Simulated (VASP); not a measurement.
Wanted: an ASE script for a VASP 6.6.1 run.

```
Task                   : single point
Functional             : LDA
Potentials or basis    : VASP PAW LDA potentials, release 64 (Tl_d, Te, Sc_sv)
Cutoff                 : 520 eV
k mesh                 : 7 × 7 × 7
Occupations            : gaussian, width 0.05 eV
Spin                   : no spin polarisation
Further INCAR settings : ALGO = Normal; EDIFF = 1.00e-06
```

The structure of ScTlTe2 lies in ScTlTe2.cif:

```cif
data_ScTlTe2
_cell_length_a 8.44183009
_cell_length_b 8.44183009
_cell_length_c 8.44183009
_cell_angle_alpha 29.32592303
_cell_angle_beta 29.32592303
_cell_angle_gamma 29.32592303
_space_group_name_H-M_alt 'P1'
_space_group_name_Hall 'P 1'
_space_group_IT_number 1
loop_
_space_group_symop_operation_xyz
'x,y,z'
loop_
_atom_site_label
_atom_site_type_symbol
_atom_site_symmetry_multiplicity
_atom_site_Wyckoff_symbol
_atom_site_fract_x
_atom_site_fract_y
_atom_site_fract_z
_atom_site_occupancy
Tl1 Tl 1 a 0.5000000000 0.5000000000 0.5000000000 1
Te1 Te 1 a 0.2655150400 0.2655150400 0.2655150400 1
Te2 Te 1 a 0.7344849600 0.7344849600 0.7344849600 1
Sc1 Sc 1 a 0.0000000000 0.0000000000 0.0000000000 1
```

The cell comes from a database or a generator and needn't be the stable form of this composition.

One way to write it, as run:

run.py

```python
from ase.calculators.vasp import Vasp
from ase.dft.bandgap import bandgap
from ase.io import read

atoms = read('ScTlTe2.cif')
calc = Vasp(
    directory='calc',
    xc='lda',
    pp='LDA',
    setups='recommended',
    prec='Accurate',
    encut=520,
    ediff=1e-06,
    ismear=0,
    sigma=0.05,
    lreal=False,
    lasph=True,
    nelm=60,
    algo='Normal',
    isif=2,
    lwave=False,
    lcharg=False,
    kpts=[7, 7, 7],
    gamma=True,
)
atoms.calc = calc

print('energy (eV):', atoms.get_potential_energy())
print('free energy (eV):', atoms.get_potential_energy(force_consistent=True))
print('forces (eV/A):')
print(atoms.get_forces())
print('stress (eV/A^3, Voigt):', atoms.get_stress())
print('Fermi level (eV):', calc.get_fermi_level())
gap, top, bottom = bandgap(calc)
print('band gap (eV):', gap, 'from (spin, k, band)', top, 'to', bottom)
```

Potentials or basis: VASP PAW LDA potentials, release 64 (Tl_d, Te, Sc_sv).

Launch:

```bash
$ python run.py
```

Results of the run:

```
Pressure               : -3.6 GPa
Largest force          : 0.102 eV/Å
Band gap on the k mesh : 0.08 eV, indirect (least direct gap 0.45 eV)
```

Caveat: spin-orbit coupling is left out, which as a rule narrows the gap of such compounds by several tenths of an eV; an odd mesh through Γ misses points on the zone boundary, where band edges often lie.

It took 3.7 min on 1 thread of Intel(R) Xeon(R) 6975P-C (Granite Rapids) (shared host), peak memory 0.51 GiB.
